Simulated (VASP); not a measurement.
# SrSiGe (P-6m2) in VASP: notebook

SrSiGe is run at these levels: PBEsol; tasks: single point.

Everything below comes from runs of VASP 6.6.1. Logs are shortened: lines on timing, memory, paths and dates and some standing lists are left out, and cuts for length are marked.

### Step 1. The cell of the first run

Symmetry: P-6m2, No. 187, hexagonal system. Conventional cell: a = 4.334 Å, b = 4.334 Å, c = 4.532 Å, α = 90.00°, β = 90.00°, γ = 120.00°. Sr (site symmetry -6m2) has 6 Si at 3.38 Å and 6 Ge at 3.38 Å and 8 Sr at 4.33 to 4.53 Å within 4.6 Å. Si (site symmetry -6m2) has 3 Ge at 2.50 Å and 6 Sr at 3.38 Å within 3.4 Å. Within 3.4 Å of Ge (site symmetry -6m2) lie 3 Si at 2.50 Å and 6 Sr at 3.38 Å.

### Step 2. Single point, PBEsol

File INCAR:

```
  PREC = Accurate
  ENCUT = 520
  EDIFF = 1E-7
  ISMEAR = 0
  SIGMA = 0.1
  LREAL = F
  LASPH = T
  NELM = 100
  ALGO = Normal
  ISIF = 2
  LWAVE = F
  LCHARG = F
  GGA = PS
  NBANDS = 21
```

File KPOINTS:

```
regular mesh
0
Gamma
  7 7 6
```

File POSCAR:

```
SrSiGe
1.0
    4.3342360000      0.0000000000      0.0000000000
   -2.1671180000      3.7535580000      0.0000000000
    0.0000000000      0.0000000000      4.5315480000
Sr Si Ge
1 1 1
Direct
    0.6666666667      0.3333333333      0.0000000000
    0.3333333333      0.6666666667      0.5000000000
    0.0000000000      0.0000000000      0.5000000000
```

Potentials or basis: VASP PAW PBE potentials, release 64 (Sr_sv, Si, Ge_d).

Run with:

```console
$ cat potpaw_PBE.64/Sr_sv/POTCAR potpaw_PBE.64/Si/POTCAR potpaw_PBE.64/Ge_d/POTCAR > POTCAR
$ mpirun -np 1 vasp_std > vasp.out
```

OUTCAR:

```text
PREC = Accurate
   ENCUT = 520
   EDIFF = 1E-7
   ISMEAR = 0
   LREAL = F
   LASPH = T
   NELM = 100
   ISIF = 2
   GGA = PS

 ion  position               nearest neighbor table
   1  0.667  0.333  0.000-   2 3.38   2 3.38   3 3.38   3 3.38   3 3.38   3 3.38   2 3.38   2 3.38
                             3 3.38   3 3.38   2 3.38   2 3.38
   2  0.333  0.667  0.500-   3 2.50   3 2.50   3 2.50   1 3.38   1 3.38   1 3.38   1 3.38   1 3.38
                             1 3.38
   3  0.000  0.000  0.500-   2 2.50   2 2.50   2 2.50   1 3.38   1 3.38   1 3.38   1 3.38   1 3.38
                             1 3.38

  LATTYP: Found a hexagonal cell.
 ALAT       =     4.3342360000
 C/A-ratio  =     1.0455240555

  Lattice vectors:

 A1 = (   4.3342360000,   0.0000000000,   0.0000000000)
 A2 = (  -2.1671180000,   3.7535580000,   0.0000000000)
 A3 = (   0.0000000000,   0.0000000000,   4.5315480000)

Analysis of symmetry for initial positions (statically):
=====================================================================
 Subroutine PRICEL returns:
 Original cell was already a primitive cell.

 Routine SETGRP: Setting up the symmetry group for a
 hexagonal supercell.

 Subroutine GETGRP returns: Found 12 space group operations
 (whereof 12 operations were pure point group operations)
 out of a pool of 24 trial point group operations.

The static configuration has the point symmetry D_3h.

Analysis of symmetry for dynamics (positions and initial velocities):
=====================================================================
 Subroutine PRICEL returns:
 Original cell was already a primitive cell.

 Routine SETGRP: Setting up the symmetry group for a
 hexagonal supercell.

 Subroutine GETGRP returns: Found 12 space group operations
 (whereof 12 operations were pure point group operations)
 out of a pool of 24 trial point group operations.

The dynamic configuration has the point symmetry D_3h.

 Subroutine INISYM returns: Found 12 space group operations
 (whereof 12 operations are pure point group operations),
 and found     1 'primitive' translations

----------------------------------------------------------------------------------------

                                     Primitive cell

  volume of cell :      73.7229

[... 86 lines left out ...]
   LSORBIT =      F    spin-orbit coupling
   LASPH  =      T    aspherical Exc in radial PAW
   ENCUT  =  520.0 eV  38.22 Ry    6.18 a.u.   8.06  8.06  8.43*2*pi/ulx,y,z
   NELM   =    100;   NELMIN=  2; NELMDL= -5     # of ELM steps
   EDIFF  = 0.1E-06   stopping-criterion for ELM
   LREAL  =      F    real-space projection
   EDIFFG = 0.1E-05   stopping-criterion for IOM
   NSW    =      0    number of steps for IOM
   IBRION =     -1    ionic relax: 0-MD 1-quasi-New 2-CG
   NFREE  =      0    steps in history (QN), initial steepest desc. (CG)
   ISIF   =      2    stress and relaxation
   ISYM   =      2    0-nonsym 1-usesym 2-fastsym
   POTIM  = 0.5000    time-step for ionic-motion
   TEBEG  =    0.0;   TEEND  =   0.0 temperature during run
   PSTRESS=    0.0 pullay stress
   NELECT =      28.0000    total number of electrons
   NUPDOWN=      -1.0000    fix difference up-down
   EMIN   =  10.00;   EMAX   =-10.00  energy-range for DOS
   EFERMI =   0.00;   METHOD = LEGACY
   ISMEAR =     0;   SIGMA  =   0.10  broadening in eV -4-tet -1-fermi 0-gaus
   EFERMI_NEDOS =   21; number of points for ismear=-14 and -15
   IALGO  =     38    algorithm
   IMIX   =      4    mixing-type and parameters
     AMIX     =   0.40;   BMIX     =  1.00
     AMIX_MAG =   1.60;   BMIX_MAG =  1.00
  volume/ion in A,a.u.               =      24.57       165.84
  Fermi-wavevector in a.u.,A,eV,Ry     =   1.185569  2.240400 19.123986  1.405573
  Thomas-Fermi vector in A             =   2.321760
   LORBIT       =      0    0 simple, 1 ext, 2 COOP (PROOUT), +10 PAW based schemes
   GGA     = PS    functional components
   LHFCALC =     F    Hartree Fock is set to
   AEXX    =    0.0000 exact exchange contribution
   IVDW    =     0    specifies the selected vdW correction
   LEPSILON=     F    determine dielectric tensor
   LRPA    =     F    only Hartree local field effects (RPA)
 non-spin polarized calculation
 Gauss-broadening in eV      SIGMA  =   0.10
  energy-cutoff  :      520.00
  volume of cell :       73.72
 maximum number of plane-waves:      2002
   NGX = 17   NGY = 17   NGZ = 17

 number of electron      27.9999990 magnetization

 Free energy of the ion-electron system (eV)
  ---------------------------------------------------
  ext. energy  EPLUGINS =         0.00000000
  ---------------------------------------------------
  free energy    TOTEN  =       -13.71749475 eV

  energy without entropy =      -13.70884004  energy(sigma->0) =      -13.71316740

 E-fermi :   4.6652     XC(G=0):  -9.7733

 val. band max:        4.6638902548   @ k =   0.1429   0.1429   0.5000
 cond. band min:       4.6797713525   @ k =   0.0000   0.0000   0.0000
 fundamental gap:      0.0158810977
 Fermi energy:         4.6652323854

 k-point     1 :       0.0000    0.0000    0.0000
  band No.  band energies     occupation
      1     -30.5840      2.00000
      2     -19.8368      2.00000
      3     -19.8368      2.00000
      4     -19.7755      2.00000
      5     -19.7755      2.00000
      6     -19.7721      2.00000
[... 565 lines left out ...]
     20       9.6480      0.00000
     21      10.9200      0.00000

 [... further k-points ...]

------------------------ aborting loop because EDIFF is reached ----------------------------------------

  FORCE on cell =-STRESS in cart. coord.  units (eV):
  Direction    XX          YY          ZZ          XY          YZ          ZX
  --------------------------------------------------------------------------------------
  -------------------------------------------------------------------------------------
  Total       -1.1910637     -1.1910633     -0.6081859      0.0000000      0.0000000      0.0000000
  in kB      -25.8847088    -25.8847022    -13.2173574      0.0000000      0.0000000      0.0000000
  external PRESSURE =     -21.6622561 kB  Pullay stress =       0.0000000 kB

 VOLUME and BASIS-vectors are now :
 -----------------------------------------------------------------------------
  energy-cutoff  :      520.00
  volume of cell :       73.72
      direct lattice vectors                 reciprocal lattice vectors
     4.334236000  0.000000000  0.000000000     0.230721170  0.133206947  0.000000000
    -2.167118000  3.753558000  0.000000000     0.000000000  0.266413893  0.000000000
     0.000000000  0.000000000  4.531548000     0.000000000  0.000000000  0.220675142

 POSITION                                       TOTAL-FORCE (eV/Angst)
 -----------------------------------------------------------------------------------
      2.16712      1.25119      0.00000         0.000000     -0.000000      0.000000
     -0.00000      2.50237      2.26577         0.000000     -0.000000      0.000000
      0.00000      0.00000      2.26577        -0.000000      0.000000      0.000000
 -----------------------------------------------------------------------------------
    total drift:                                0.000002     -0.000006      0.000000

  FREE ENERGIE OF THE ION-ELECTRON SYSTEM (eV)
  ---------------------------------------------------
  free  energy   TOTEN  =       -13.7174947550 eV

  energy  without entropy=      -13.7088400413  energy(sigma->0) =      -13.71316740
```

OSZICAR:

```text
N       E                     dE             d eps       ncg     rms          rms(c)
DAV:   1     0.207638712552E+03    0.20764E+03   -0.13824E+04  1575   0.226E+03
DAV:   2     0.137731827199E+02   -0.19387E+03   -0.18664E+03  1449   0.606E+02
DAV:   3    -0.117012845332E+02   -0.25474E+02   -0.25123E+02  1573   0.122E+02
DAV:   4    -0.138015431917E+02   -0.21003E+01   -0.20938E+01  2496   0.290E+01
DAV:   5    -0.138233086764E+02   -0.21765E-01   -0.21759E-01  1611   0.269E+00    0.167E+01
DAV:   6    -0.137483313747E+02    0.74977E-01   -0.76803E-02  2147   0.274E+00    0.975E+00
DAV:   7    -0.137173659986E+02    0.30965E-01   -0.96635E-02  1941   0.271E+00    0.458E-01
DAV:   8    -0.137174128049E+02   -0.46806E-04   -0.10584E-02  1910   0.752E-01    0.250E-01
DAV:   9    -0.137174714514E+02   -0.58647E-04   -0.41640E-04  1932   0.108E-01    0.121E-01
DAV:  10    -0.137174944230E+02   -0.22972E-04   -0.54977E-05  1800   0.615E-02    0.151E-02
DAV:  11    -0.137174944799E+02   -0.56874E-07   -0.54642E-06  1874   0.155E-02    0.667E-03
DAV:  12    -0.137174947565E+02   -0.27663E-06   -0.74992E-07  1826   0.627E-03    0.239E-03
DAV:  13    -0.137174947550E+02    0.14993E-08   -0.12341E-07  1108   0.384E-03
   1 F= -.13717495E+02 E0= -.13713167E+02  d E =-.865471E-02
```

Wall time 62 s (1 thread of Intel Xeon 8259CL, shared host); peak memory 0.22 GiB.

What came out:

```
Free energy            : -13.7175 eV
Pressure               : -2.2 GPa
Band gap on the k mesh : zero (bands 14 and 15 overlap by 0.90 eV)
```

Caveat: the PAW data sets were made with another functional, which shifts forces and pressure a little.

### Step 3. Single point, PBEsol

File INCAR:

```
SYSTEM = SrSiGe
  PREC = Accurate
  ENCUT = 520
  EDIFF = 1E-6
  ISMEAR = 0
  SIGMA = 0.1
  LREAL = .FALSE.
  LASPH = .TRUE.
  NELM = 100
  ALGO = Normal
  ISIF = 2
  LWAVE = .FALSE.
  LCHARG = .TRUE.
  GGA = PS
  LELF = .TRUE.
  LVHAR = .TRUE.
  NBANDS = 21
```

File KPOINTS:

```
regular mesh
0
G
  7 7 6
  0 0 0
```

POSCAR is that of step 2.

Potentials or basis: VASP PAW PBE potentials, release 64 (Sr_sv, Si, Ge_d).

Run with:

```console
$ cat potpaw_PBE.64/Sr_sv/POTCAR potpaw_PBE.64/Si/POTCAR potpaw_PBE.64/Ge_d/POTCAR > POTCAR
$ mpirun -np 1 vasp_std > vasp.out
```

It took 55 s on 1 thread of Intel Xeon 8259CL, shared host; peak memory 0.22 GiB.

It converged, with:

```
Free energy            : -13.7175 eV
Pressure               : -2.2 GPa
Band gap on the k mesh : zero (bands 14 and 15 overlap by 0.90 eV)
```

Stress tensor (GPa, compression positive):
```
-2.64  0.00  0.00
 0.00 -2.64  0.00
 0.00  0.00 -1.37
```

Levels at points of the mesh, in eV from the Fermi level:
| k point | band 11 | band 12 | band 13 | band 14 | band 15 | band 16 | band 17 | band 18 |
| --- | --- | --- | --- | --- | --- | --- | --- | --- |
| (0.00, 0.00, 0.00) | -2.35 | -2.35 | -2.29 | -2.01 | 0.01 | 1.75 | 1.75 | 3.69 |
| (0.00, 0.00, 0.50) | -4.55 | -1.95 | -1.95 | -1.93 | 0.48 | 0.48 | 2.49 | 2.49 |

Caveat: the PAW data sets were made with another functional, which shifts forces and pressure a little.
